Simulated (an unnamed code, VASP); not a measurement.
# Cross-check of TePt between VASP and the unnamed code

One calculation is typed for both programs; each brings its own data sets. How far apart do they land? The cell is taken from a series of runs on this material, whose earlier steps may have relaxed, scaled, displaced or heated it; both programs get it as it stands.

Calculated with the unnamed code; plane waves, with VASP 6.6.1 beside it; BLYP with D3(BJ).

## (1) Starting point

It takes space group R-3m (No. 166, trigonal). The conventional cell has a = 3.963 Å, b = 3.963 Å, c = 19.983 Å, α = 90.00°, β = 90.00°, γ = 120.00°. Te has 3 Pt at 2.59 Å nearest. Nearest to Pt lie 3 Te at 2.59 Å and 3 Pt at 2.72 Å. Farther neighbours and most contacts between anions are not listed.

## (2) the unnamed code: relaxation of cell and atoms, BLYP with D3(BJ)

The unnamed code runs on its default PAW (the set named soft_2) files.

The relaxed volume is the usual yardstick between codes: in a stiff, nearly cubic crystal its relative difference is about their pressure difference at one cell divided by the bulk modulus.

input.yaml

```yaml
crystal:
  lattice:
    - [1.9815661262, 1.1440577364, 6.6610334788]
    - [-1.9815661262, 1.1440577364, 6.6610334788]
    - [0.0, -2.2881154728, 6.6610334788]
  atoms:
    - { symbol: Te, position: [0.598, 0.598, 0.598] }
    - { symbol: Te, position: [0.402, 0.402, 0.402] }
    - { symbol: Pt, position: [0.8703333333, 0.8703333333, 0.8703333333] }
    - { symbol: Pt, position: [0.1296666667, 0.1296666667, 0.1296666667] }
kpoints:
  mp_grid: { grid: [9, 9, 9] }
hamiltonian:
  xc: blyp
  dispersion: d3bj
scf:
  occupations: { method: gaussian, width: 0.1 }
output:
  forces: true
  stress: true
  eigenvalues: true
relax:
  adjacent_minimum: "off"
  f_tol: 0.005
  max_steps: 60
  cell: { stress_tol: 0.03 }
```

Launch:

```sh
$ dft run input.yaml --threads 4 --pin off --max-ram 8192MiB --backend cpu --events-out ev --progress --plain --runs-dir out
```

Numbers of over 12 decimals in the logs are rounded to 6 here.

The program printed:

```text
basis.fft_grid_basis auto: the FFT boxes are laid along the combinations [[1, 0, -1], [0, 1, -1], [0, 0, 1]] of the cell's own vectors, 3.963, 3.963 and 7.043 Å long. The dense box has 27×27×48 points. Along the cell's own vectors, as sized, it would have 48×48×48, 3.16 times as many. Of the 12 symmetry operations that the crystal satisfies within crystal.symmetry.tolerance (time reversal apart; of a slab, those that [...]
Engine: dft, aarch64-unknown-linux-gnu
Pseudopotentials: kind: paw
Pseudopotential: Te, paw, valence charge 16, recommended cutoff 420 eV (normal), Te.paw
Pseudopotential: Pt, paw, valence charge 18, recommended cutoff 420 eV (normal), Pt.paw
Functional definition: BLYP
  parameter beta = 0.0042
  parameter a = 0.04918
  parameter b = 0.132
  parameter c = 0.2533
  parameter d = 0.349
  exchange = b88_x(beta = beta)
  correlation = lyp_c(a = a, b = b, c = c, d = d)
Crystal: 4 atoms, lattice volume = 90.604 Å³
Basis set: ecut = 420 eV, 1775 PW (Γ), FFT grids on a1−a3, a2−a3, a3, exchange–correlation on 54×54×96 points (8 copies of the dense FFT grid, shifted against one another)
Bands: 41, of which v1, the nominal top of the filled ones, is band 34 counted from 1 (33 counted from 0)
Symmetry: 12 space group operations
Space group: R-3m (ITA 166), of the structure as read, at distance tolerance 4.5e-5 Å
k-points: 85 of 729
Non-local potential: Te, projectors of the file, l = 0: 2, l = 1: 2, l = 2: 2, l = 3: 2
Non-local potential: Pt, projectors of the file, l = 0: 3, l = 1: 2, l = 2: 2, l = 3: 1
PAW form: soft (Blöchl's): semilocal exchange-correlation on the pseudo side does not see the compensation charge
PAW frozen core: Te, regenerated for the run's functional, and the local potential with it (the file was generated under x = pbe(κ = 0.804, μ = 0.219515), c = pbe(β = 0.066725))
PAW frozen core: Pt, regenerated for the run's functional, and the local potential with it (the file was generated under x = pbe(κ = 0.804, μ = 0.219515), c = pbe(β = 0.066725))
PAW one-centre angular grid: Te, 590 points (default); XC on 64 Gauss nodes
PAW one-centre angular grid: Pt, 590 points (default); XC on 64 Gauss nodes
Initial density: superposition of atomic densities (neutral atoms: chi_scale 0, normalization atom), corrected by the library's trained network
Initial wavefunctions: pseudopotential atomic-orbital guess
Functional: x = b88, c = lyp
SCF iter   1: F=—  HF=-39098.942475 eV  |F-HF|=—  |Δ(HF+E_count)|=         —  Δρ=8.20e-3  dr2=6.17e-2  ethr=1.77e-3  ⟨swp⟩=6.5  Hψ=13902  notcnv=0  defer=11
preconditioner: auto → LDOS  [metal: Δε(μ)=0.019 eV  Ē_g=8.877 eV  σ=0.100 eV  W_gap=0.11  n_scr=28 (ndim 8)  ℏωp=22.1 eV  f_vac=0.021  D(μ)=1.71/eV (n_scr^D=2)  β→1.0]
SCF iter   2: F=—  HF=-39098.938030 eV  |F-HF|=—  |Δ(HF+E_count)|=   4.45e-3  Δρ=6.10e-3  dr2=3.57e-2  ethr=9.07e-5  ⟨swp⟩=2.0  Hψ=7172  notcnv=0  defer=195
SCF iter   3: F=—  HF=-39098.929492 eV  |F-HF|=—  |Δ(HF+E_count)|=   8.54e-3  Δρ=1.25e-3  dr2=1.82e-3  ethr=5.24e-5  ⟨swp⟩=2.0  Hψ=6146  notcnv=0  defer=195
SCF iter   4: F=—  HF=-39098.929081 eV  |F-HF|=—  |Δ(HF+E_count)|=   4.11e-4  Δρ=3.05e-4  dr2=1.31e-4  ethr=2.67e-6  ⟨swp⟩=2.0  Hψ=4526  notcnv=0  defer=195
SCF iter   5: F=—  HF=-39098.929060 eV  |F-HF|=—  |Δ(HF+E_count)|=   2.10e-5  Δρ=6.49e-5  dr2=1.88e-6  ethr=1.93e-7  ⟨swp⟩=2.0  Hψ=5159  notcnv=0  defer=195
SCF iter   6: F=—  HF=-39098.929062 eV  |F-HF|=—  |Δ(HF+E_count)|=   1.81e-6  Δρ=1.77e-5  dr2=2.12e-7  ethr=2.76e-9  ⟨swp⟩=2.0  Hψ=5493  notcnv=0  defer=195
SCF iter   7: F=-39098.929062 eV  HF=-39098.929062 eV  |F-HF|=8.67e-9  |Δ(HF+E_count)|=   1.10e-7  Δρ=4.59e-6  dr2=1.10e-8  ethr=1.47e-10  ⟨swp⟩=10.2  Hψ=15637  notcnv=0
SCF 1 converged in 7 iterations: F = -39098.929062 eV  dr2 = 1.10e-8
  greatest PAW one-centre occupation: 1.000 electrons in one spin orbital (limit 2), on the Pt atom at site 3 (counted from 0), in its partial waves of l = 0
relax step   1: F+E_penalty+E_count = -39098.92906222 eV  Δ(F+E_penalty+E_count) = +0.000e0 eV  max|allowed force component| = 8.030e-1 eV/Å  Δτ_max = 0.0000 Å  P = +3.030 GPa  Ω = 90.604 Å³  (7 SCF iters, dr2 threshold 1.00e-7 eV, accepted)
[...]
relax step   5: F+E_penalty+E_count = -39099.00079985 eV  Δ(F+E_penalty+E_count) = -3.989e-4 eV  max|allowed force component| = 2.790e-2 eV/Å  Δτ_max = 0.0044 Å  P = -0.094 GPa  Ω = 90.060 Å³  energy of the carried Pulay correction = +1.546e-4 eV  (4 SCF iters, dr2 threshold 4.00e-7 eV, accepted)
[...]
relax step   6: F+E_penalty+E_count = -39099.00087368 eV  Δ(F+E_penalty+E_count) = -7.383e-5 eV  max|allowed force component| = 2.389e-2 eV/Å  Δτ_max = 0.0004 Å  P = -0.038 GPa  Ω = 90.042 Å³  energy of the carried Pulay correction = +1.597e-4 eV  (4 SCF iters, dr2 threshold 5.69e-8 eV, accepted)
[...]
relax step   7: F+E_penalty+E_count = -39099.00097471 eV  Δ(F+E_penalty+E_count) = -1.010e-4 eV  max|allowed force component| = 8.924e-4 eV/Å  Δτ_max = 0.0014 Å  P = -0.000 GPa  Ω = 90.004 Å³  energy of the carried Pulay correction = +1.705e-4 eV  (5 SCF iters, dr2 threshold 3.57e-8 eV, accepted)
[...]
relax step   8: F+E_penalty+E_count = -39099.00081195 eV  Δ(F+E_penalty+E_count) = +1.628e-4 eV  max|allowed force component| = 8.998e-4 eV/Å  Δτ_max = 0.0000 Å  P = -0.000 GPa  Ω = 90.004 Å³  stress off target by 2.20e-3 GPa  SCF on the basis re-selected at this cell (its energy is not comparable with the rows above)  (5 SCF iters)
basis re-selected at this cell: Δ(F+E_penalty+E_count) = +1.628e-4 eV, ΔP = -0.000 GPa vs the last step (what re-selecting the basis moved, of the pressure what is left beyond the Pulay correction that the steps carried, after the strain that the cell walked since its last selection, with what the two solves' SCF thresholds leave and, on support functions, any second-order correction that the steps lacked; it is no m [...]
SCF converged after 5 iterations
Free energy (F): -39099.000812 eV
Harris-Foulkes:  -39099.000812 eV  (|F-HF|=3.64e-11)
Internal energy: -39098.990714 eV  (E = F + TS)
E sigma→0 (E₀):  -39098.995763 eV
Entropy (-TS):   -0.010098 eV (-2.525 meV/atom)
Fermi energy:    15.129880 eV
--- Per-component energies (eV) ---
  E_band       = -879.750796
  E_kinetic    = 1645.437543
  E_local      = -6622.821831  (includes V_loc(G=0)·N_el)
  E_nonlocal   = -228.399494
  E_hartree    = 3229.303522
  E_xc         = -763.636891
  E_vxc        = -801.477033  (∫ρ·V_xc dr)
  E_paw        = -28331.672571  (= ΣΔE_a)
  E_vpaw       = -1331.096954  (= ΣTr[D̂ρ^β])
  E_aug_tail   = -0.000041  (compensation charges beyond the density's cutoff)
  E_ewald      = -8021.930922
  E_disp       = -5.493759  (pairwise vdW)
  E_core_change = 0.223732  (= ΣΔE_core)
  E_smearing   = -0.010098  (= −TS)
  E_closure    = 0.000000  (closes the sum)
  Σ components = -39099.000812   (vs F -39099.000812, Δ=0.00e0)
--- Forces (eV/Å), atoms counted from 1 ---
  atom   1  Te    -0.00000000     0.00000000     0.00089978
  atom   2  Te     0.00000000     0.00000000    -0.00089978
  atom   3  Pt    -0.00000000    -0.00000000    -0.00039577
  atom   4  Pt     0.00000000     0.00000000     0.00039577
  max |Σ_I F_I| component: 5.78e-19 eV/Å
--- Stress (GPa, compression-positive) ---
        0.000576      -0.000000       0.000000
       -0.000000       0.000576      -0.000000
        0.000000      -0.000000      -0.002204
  P = ⅓ Tr σ = -0.0004 GPa (-0.004 kbar)
--- Band table (eV; the first three rows and the last of 85) ---
  k-point 0: bands = [... 30 lower, 13.4345, 15.5710, 15.5710, 15.8775, 16.3224, 17.8959, 17.8959, 20.1024, ... 3 higher]
  k-point 1: bands = [... 30 lower, 13.5066, 14.4998, 15.5350, 16.2963, 16.8944, 17.2223, 17.5795, 20.5254, ... 3 higher]
  k-point 2: bands = [... 30 lower, 13.3683, 13.6121, 14.9655, 15.4658, 16.4594, 16.8773, 18.2371, 19.9992, ... 3 higher]
  k-point 84: bands = [... 30 lower, 13.5750, 13.6504, 15.2306, 15.6334, 16.4609, 17.3964, 18.7424, 20.5337, ... 3 higher]
--- Relaxed structure (7 steps of the walk, 6 accepted, 1 SCFs on fresh bases) ---
  F+E_penalty+E_count = -39099.00081195 eV   max|allowed force component| = 8.998e-4 eV/Å   (the final SCF, on the basis selected at the relaxed cell)
  cell:  # Å, volume = 90.0042 Å³
    - [1.986112, 1.146682, 6.586653]
    - [-1.986112, 1.146682, 6.586653]
    - [0, -2.293364, 6.586653]
  atoms:
    - { symbol: Te, position: [0.602629, 0.602629, 0.602629] }
    - { symbol: Te, position: [0.397371, 0.397371, 0.397371] }
    - { symbol: Pt, position: [0.871648, 0.871648, 0.871648] }
    - { symbol: Pt, position: [0.128352, 0.128352, 0.128352] }
```

Elapsed: 62 s, on 4 threads of Arm Neoverse N1, shared host; peak memory 0.58 GiB.

In the SCF lines HF is the Harris–Foulkes energy and dr2 the Hartree energy of the density residual, in eV; the loop may stop once dr2 is under the threshold and the program's other checks hold. Hψ counts applications of the Hamiltonian.

(Part 1 of 2 ends here.)

[Lines on the potential files, build, host, timing and source positions are cut from VASP's logs without a mark.]

[Logs are printed without paths, hosts, clocks, repeated set-up lines and the standing remarks that a program may print on its own settings, such as how far it seeks lower states.]

[Hosts, paths, dates, database ids (printed as entryN), source tags and the programs' standing remarks are cut or masked in the printed files.]

[VASP runs that did not converge can be left out without a line of their own.]
